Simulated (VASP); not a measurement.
# ScGa (P1) in VASP: single point with r2SCAN

Aim: the single point of ScGa with r2SCAN.

All numbers are computed with VASP 6.6.1; they aren't measurements. Logs are shortened: lines on timing, memory, paths and dates and some standing lists are left out, and cuts for length are marked.

**1. The cell of the first run**

The typed cell holds 4 atoms: a = 5.484 Å, b = 5.484 Å, c = 3.895 Å, α = 90.00°, β = 90.00°, γ = 136.98°.

**2. Single point, r2SCAN**

File POSCAR:

```
ScGa
1.0
    2.0110000000     -5.1025000000      0.0000000000
    2.0110000000      5.1025000000      0.0000000000
    0.0000000000      0.0000000000      3.8950000000
Sc Ga
2 2
Direct
    0.8643062327      0.1432884963      0.2617309371
    0.1490228097      0.8722541669      0.7255917843
    0.5622753662      0.3867261256      0.2435103979
    0.4291302479      0.6032521489      0.7646636714
```

File INCAR.step1:

```
PREC = Accurate ; ENCUT = 520
ISMEAR = -1 ; SIGMA = 0.08
LREAL = F ; LASPH = T
NELM = 60 ; NBANDS = 32
GGA = PE ; ALGO = Normal
EDIFF = 1E-4 ; LWAVE = T
LCHARG = F
```

File INCAR.step2:

```
PREC = Accurate ; ENCUT = 520
EDIFF = 1E-6 ; ISMEAR = -1
SIGMA = 0.08 ; LREAL = F
LASPH = T ; NELM = 60
ALGO = Normal ; ISIF = 2
LWAVE = F ; LCHARG = T
METAGGA = R2SCAN ; LMIXTAU = T
LELF = T ; LVHAR = T
NBANDS = 32 ; ISTART = 1
```

File KPOINTS:

```
Automatic mesh
0
Gamma
  5 5 5
```

Potentials or basis: VASP PAW PBE potentials, release 64 (Sc_sv, Ga_d).

The run is started by

```sh
> cat potpaw_PBE.64/Sc_sv/POTCAR potpaw_PBE.64/Ga_d/POTCAR > POTCAR
> cp INCAR.step1 INCAR
> mpirun -np 1 vasp_std > vasp.out
> cp INCAR.step2 INCAR
> mpirun -np 1 vasp_std > vasp.out
```

OUTCAR:

```text
PREC = Accurate
   ENCUT = 520
   EDIFF = 1E-6
   ISMEAR = -1
   LREAL = F
   LASPH = T
   NELM = 60
   ISIF = 2
   METAGGA = R2SCAN
   ISTART = 1

 ion  position               nearest neighbor table
   1  0.864  0.143  0.262-   3 2.79   4 2.81   4 2.82   4 2.88   4 2.89   3 2.99   3 3.15   2 3.36

   2  0.149  0.872  0.726-   3 2.70   3 2.80   4 2.81   3 2.91   3 3.00   4 3.04   4 3.07   1 3.36

   3  0.562  0.387  0.244-   4 2.59   2 2.70   4 2.71   1 2.79   2 2.80   2 2.91   1 2.99   2 3.00
                             1 3.15
   4  0.429  0.603  0.765-   3 2.59   3 2.71   2 2.81   1 2.81   1 2.82   1 2.88   1 2.89   2 3.04
                             2 3.07

  LATTYP: Found a base centered orthorhombic cell.
 ALAT       =     4.0220000000
 B/A-ratio  =     2.5372948782
 C/A-ratio  =     0.9684236698

  Lattice vectors:

 A1 = (   2.0110000000,  -5.1025000000,   0.0000000000)
 A2 = (   2.0110000000,   5.1025000000,   0.0000000000)
 A3 = (   0.0000000000,   0.0000000000,   3.8950000000)

Analysis of symmetry for initial positions (statically):
=====================================================================
 Subroutine PRICEL returns:
 Original cell was already a primitive cell.

 Routine SETGRP: Setting up the symmetry group for a
 base centered orthorhombic supercell.

 Subroutine GETGRP returns: Found  1 space group operations
 (whereof  1 operations were pure point group operations)
 out of a pool of  8 trial point group operations.

The static configuration has the point symmetry C_1 .

Analysis of symmetry for dynamics (positions and initial velocities):
=====================================================================
 Subroutine PRICEL returns:
 Original cell was already a primitive cell.

 Routine SETGRP: Setting up the symmetry group for a
 base centered orthorhombic supercell.

 Subroutine GETGRP returns: Found  1 space group operations
 (whereof  1 operations were pure point group operations)
 out of a pool of  8 trial point group operations.

The dynamic configuration has the point symmetry C_1 .

 Subroutine INISYM returns: Found  1 space group operations
 (whereof  1 operations are pure point group operations),
 and found     1 'primitive' translations

----------------------------------------------------------------------------------------

                                     Primitive cell

  volume of cell :      79.9342

  direct lattice vectors                    reciprocal lattice vectors
     2.011000000 -5.102500000  0.000000000     0.248632521 -0.097991181  0.000000000
     2.011000000  5.102500000  0.000000000     0.248632521  0.097991181  0.000000000
     0.000000000  0.000000000  3.895000000     0.000000000  0.000000000  0.256739409

  length of vectors
     5.484489698  5.484489698  3.895000000     0.267245958  0.267245958  0.256739409

  position of ions in fractional coordinates (direct lattice)
     0.864306233  0.143288496  0.261730937
     0.149022810  0.872254167  0.725591784
     0.562275366  0.386726126  0.243510398
     0.429130248  0.603252149  0.764663671

  ion indices of the primitive-cell ions
   primitive index   ion index
                 1           1
                 2           2
                 3           3
                 4           4

----------------------------------------------------------------------------------------

 KPOINTS: Automatic mesh

Automatic generation of k-mesh.
 Grid dimensions read from file:
 generate k-points for:    5    5    5

 Generating k-lattice:

  Cartesian coordinates                     Fractional coordinates (reciprocal lattice)
     0.049726504 -0.019598236  0.000000000     0.200000000  0.000000000  0.000000000
     0.049726504  0.019598236  0.000000000     0.000000000  0.200000000  0.000000000
     0.000000000  0.000000000  0.051347882     0.000000000  0.000000000  0.200000000

  Length of vectors
     0.053449192  0.053449192  0.051347882

  Shift w.r.t. Gamma in fractional coordinates (k-lattice)
     0.000000000  0.000000000  0.000000000

 Subroutine IBZKPT returns following result:
 ===========================================

 Found     63 irreducible k-points:

 Following reciprocal coordinates:
            Coordinates               Weight
  0.000000  0.000000  0.000000      1.000000
  0.200000  0.000000  0.000000      2.000000
  0.000000  0.200000  0.000000      2.000000
  0.400000  0.000000  0.000000      2.000000
  0.000000  0.400000  0.000000      2.000000
  0.200000  0.200000  0.000000      2.000000
[... 16 lines left out ...]
  0.200000  0.200000  0.200000      2.000000
 -0.200000 -0.200000  0.200000      2.000000
 [... further k-points ...]
   k-points           NKPTS =     63   k-points in BZ     NKDIM =     63   number of bands    NBANDS=     32
   number of dos      NEDOS =    301   number of ions     NIONS =      4
   total plane-waves  NPLWV =  52920
   dimension x,y,z NGX =    42 NGY =   42 NGZ =   30
   dimension x,y,z NGXF=    84 NGYF=   84 NGZF=   60
   ions per type =               2   2
   NGX,Y,Z   is equivalent  to a cutoff of  12.73, 12.73, 12.80 a.u.
   NGXF,Y,Z  is equivalent  to a cutoff of  25.46, 25.46, 25.61 a.u.
 SYSTEM =  unknown system
   PREC   = accura    normal or accurate (medium, high low for compatibility)
   ISTART =      1    job   : 0-new  1-cont  2-samecut
   ICHARG =      0    charge: 1-file 2-atom 10-const
   ISPIN  =      1    spin polarized calculation?
   LNONCOLLINEAR =      F non collinear calculations
   LSORBIT =      F    spin-orbit coupling
   LASPH  =      T    aspherical Exc in radial PAW
   ENCUT  =  520.0 eV  38.22 Ry    6.18 a.u.  10.20 10.20  7.24*2*pi/ulx,y,z
   NELM   =     60;   NELMIN=  2; NELMDL=  0     # of ELM steps
   EDIFF  = 0.1E-05   stopping-criterion for ELM
   LREAL  =      F    real-space projection
   EDIFFG = 0.1E-04   stopping-criterion for IOM
   NSW    =      0    number of steps for IOM
   IBRION =     -1    ionic relax: 0-MD 1-quasi-New 2-CG
   NFREE  =      0    steps in history (QN), initial steepest desc. (CG)
   ISIF   =      2    stress and relaxation
   ISYM   =      2    0-nonsym 1-usesym 2-fastsym
   POTIM  = 0.5000    time-step for ionic-motion
   TEBEG  =    0.0;   TEEND  =   0.0 temperature during run
   PSTRESS=    0.0 pullay stress
   NELECT =      48.0000    total number of electrons
   NUPDOWN=      -1.0000    fix difference up-down
   EMIN   =  10.00;   EMAX   =-10.00  energy-range for DOS
   EFERMI =   0.00;   METHOD = LEGACY
   ISMEAR =    -1;   SIGMA  =   0.08  broadening in eV -4-tet -1-fermi 0-gaus
   EFERMI_NEDOS =   21; number of points for ismear=-14 and -15
   IALGO  =     38    algorithm
   IMIX   =      4    mixing-type and parameters
     AMIX     =   0.40;   BMIX     =  1.00
     AMIX_MAG =   1.60;   BMIX_MAG =  1.00
  volume/ion in A,a.u.               =      19.98       134.86
  Fermi-wavevector in a.u.,A,eV,Ry     =   1.381161  2.610016 25.954562  1.907606
  Thomas-Fermi vector in A             =   2.505971
   LORBIT       =      0    0 simple, 1 ext, 2 COOP (PROOUT), +10 PAW based schemes
   METAGGA = R2SCAN    functional components
   LHFCALC =     F    Hartree Fock is set to
   AEXX    =    0.0000 exact exchange contribution
   IVDW    =     0    specifies the selected vdW correction
   LEPSILON=     F    determine dielectric tensor
   LRPA    =     F    only Hartree local field effects (RPA)
 non-spin polarized calculation
  energy-cutoff  :      520.00
  volume of cell :       79.93
 maximum number of plane-waves:      2191
 NGX is ok and might be reduce to    42
   NGX = 21   NGY = 21   NGZ = 15

 number of electron      48.0000004 magnetization

 Free energy of the ion-electron system (eV)
  ---------------------------------------------------
  ext. energy  EPLUGINS =         0.00000000
  ---------------------------------------------------
  free energy    TOTEN  =       -48.25643804 eV

  energy without entropy =      -48.19365381  energy(sigma->0) =      -48.22504592

 E-fermi :   4.7577     XC(G=0): -11.6014

 val. band max:        4.7494320726   @ k =   0.4000  -0.4000   0.2000
 cond. band min:       4.7690917664   @ k =   0.0000   0.0000   0.4000
 fundamental gap:      0.0196596938
 Fermi energy:         4.7577344990

 k-point     1 :       0.0000    0.0000    0.0000
  band No.  band energies     occupation
      1     -46.8819      2.00000
      2     -46.8542      2.00000
      3     -24.6230      2.00000
      4     -24.5421      2.00000
      5     -24.5242      2.00000
      6     -24.5138      2.00000
[... 24 lines left out ...]
     31       8.0078      0.00000
     32       9.4915      0.00000

 k-point     2 :       0.2000    0.0000    0.0000
  band No.  band energies     occupation
      1     -46.8799      2.00000
      2     -46.8552      2.00000
      3     -24.6185      2.00000
      4     -24.5558      2.00000
      5     -24.5235      2.00000
      6     -24.5172      2.00000
[... 24 lines left out ...]
     31       8.2781      0.00000
     32       8.7101      0.00000

 k-point     3 :       0.0000    0.2000    0.0000
  band No.  band energies     occupation
      1     -46.8801      2.00000
      2     -46.8550      2.00000
      3     -24.6175      2.00000
      4     -24.5579      2.00000
      5     -24.5269      2.00000
      6     -24.5160      2.00000
[... 24 lines left out ...]
     31       8.2461      0.00000
     32       8.7109      0.00000

 k-point     4 :       0.4000    0.0000    0.0000
  band No.  band energies     occupation
      1     -46.8763      2.00000
      2     -46.8572      2.00000
      3     -24.6147      2.00000
      4     -24.5785      2.00000
      5     -24.5277      2.00000
      6     -24.5052      2.00000
[... 654 lines left out ...]
     31       8.3788      0.00000
     32       8.6469      0.00000

 k-point    23 :       0.2000    0.2000    0.2000
  band No.  band energies     occupation
      1     -46.8756      2.00000
      2     -46.8564      2.00000
      3     -24.6064      2.00000
      4     -24.5727      2.00000
      5     -24.5488      2.00000
      6     -24.5109      2.00000
[... 24 lines left out ...]
     31       8.5597      0.00000
     32       8.7571      0.00000

 k-point    24 :      -0.2000   -0.2000    0.2000
  band No.  band energies     occupation
      1     -46.8756      2.00000
      2     -46.8564      2.00000
      3     -24.6059      2.00000
      4     -24.5707      2.00000
      5     -24.5516      2.00000
      6     -24.5124      2.00000
[... 24 lines left out ...]
     31       8.5758      0.00000
     32       8.7620      0.00000

 [... further k-points ...]

------------------------ aborting loop because EDIFF is reached ----------------------------------------

  FORCE on cell =-STRESS in cart. coord.  units (eV):
  Direction    XX          YY          ZZ          XY          YZ          ZX
  --------------------------------------------------------------------------------------
  -------------------------------------------------------------------------------------
  Total        0.7122861     -0.0366829     -0.4786112     -0.0017093     -0.5761897     -0.2181497
  in kB       14.2768534     -0.7352623     -9.5931434     -0.0342605    -11.5489769     -4.3725292
  external PRESSURE =       1.3161492 kB  Pullay stress =       0.0000000 kB

 VOLUME and BASIS-vectors are now :
 -----------------------------------------------------------------------------
  energy-cutoff  :      520.00
  volume of cell :       79.93
      direct lattice vectors                 reciprocal lattice vectors
     2.011000000 -5.102500000  0.000000000     0.248632521 -0.097991181  0.000000000
     2.011000000  5.102500000  0.000000000     0.248632521  0.097991181  0.000000000
     0.000000000  0.000000000  3.895000000     0.000000000  0.000000000  0.256739409

 POSITION                                       TOTAL-FORCE (eV/Angst)
 -----------------------------------------------------------------------------------
      2.02627     -3.67899      1.01944         0.193824     -0.204940     -0.158701
      2.05379      3.69029      2.82618        -0.587161      0.102940      0.501532
      1.90844     -0.89574      0.94847         0.701672      0.714168     -0.079765
      2.07612      0.88846      2.97837        -0.308335     -0.612167     -0.263066
 -----------------------------------------------------------------------------------
    total drift:                                0.000127     -0.002895      0.009376

  FREE ENERGIE OF THE ION-ELECTRON SYSTEM (eV)
  ---------------------------------------------------
  free  energy   TOTEN  =       -48.2564380412 eV

  energy  without entropy=      -48.1936538056  energy(sigma->0) =      -48.22504592
```

Run time: 5 min. Hardware: 1 thread of Intel Xeon 6975P-C (Granite Rapids), shared host; peak memory 0.32 GiB.

What came out:

```
Free energy            : -48.2564 eV
Pressure               : 0.1 GPa
Largest force          : 1.004 eV/Å
Band gap on the k mesh : zero (bands 24 and 25 overlap by 0.83 eV)
```

Forces in eV/Å, atoms in the order of the input:
```
Sc   0.194 -0.205 -0.159
Sc  -0.587  0.103  0.502
Ga   0.702  0.714 -0.080
Ga  -0.308 -0.612 -0.263
```

Caveat: the PAW data sets were made with another functional, which shifts forces and pressure a little.
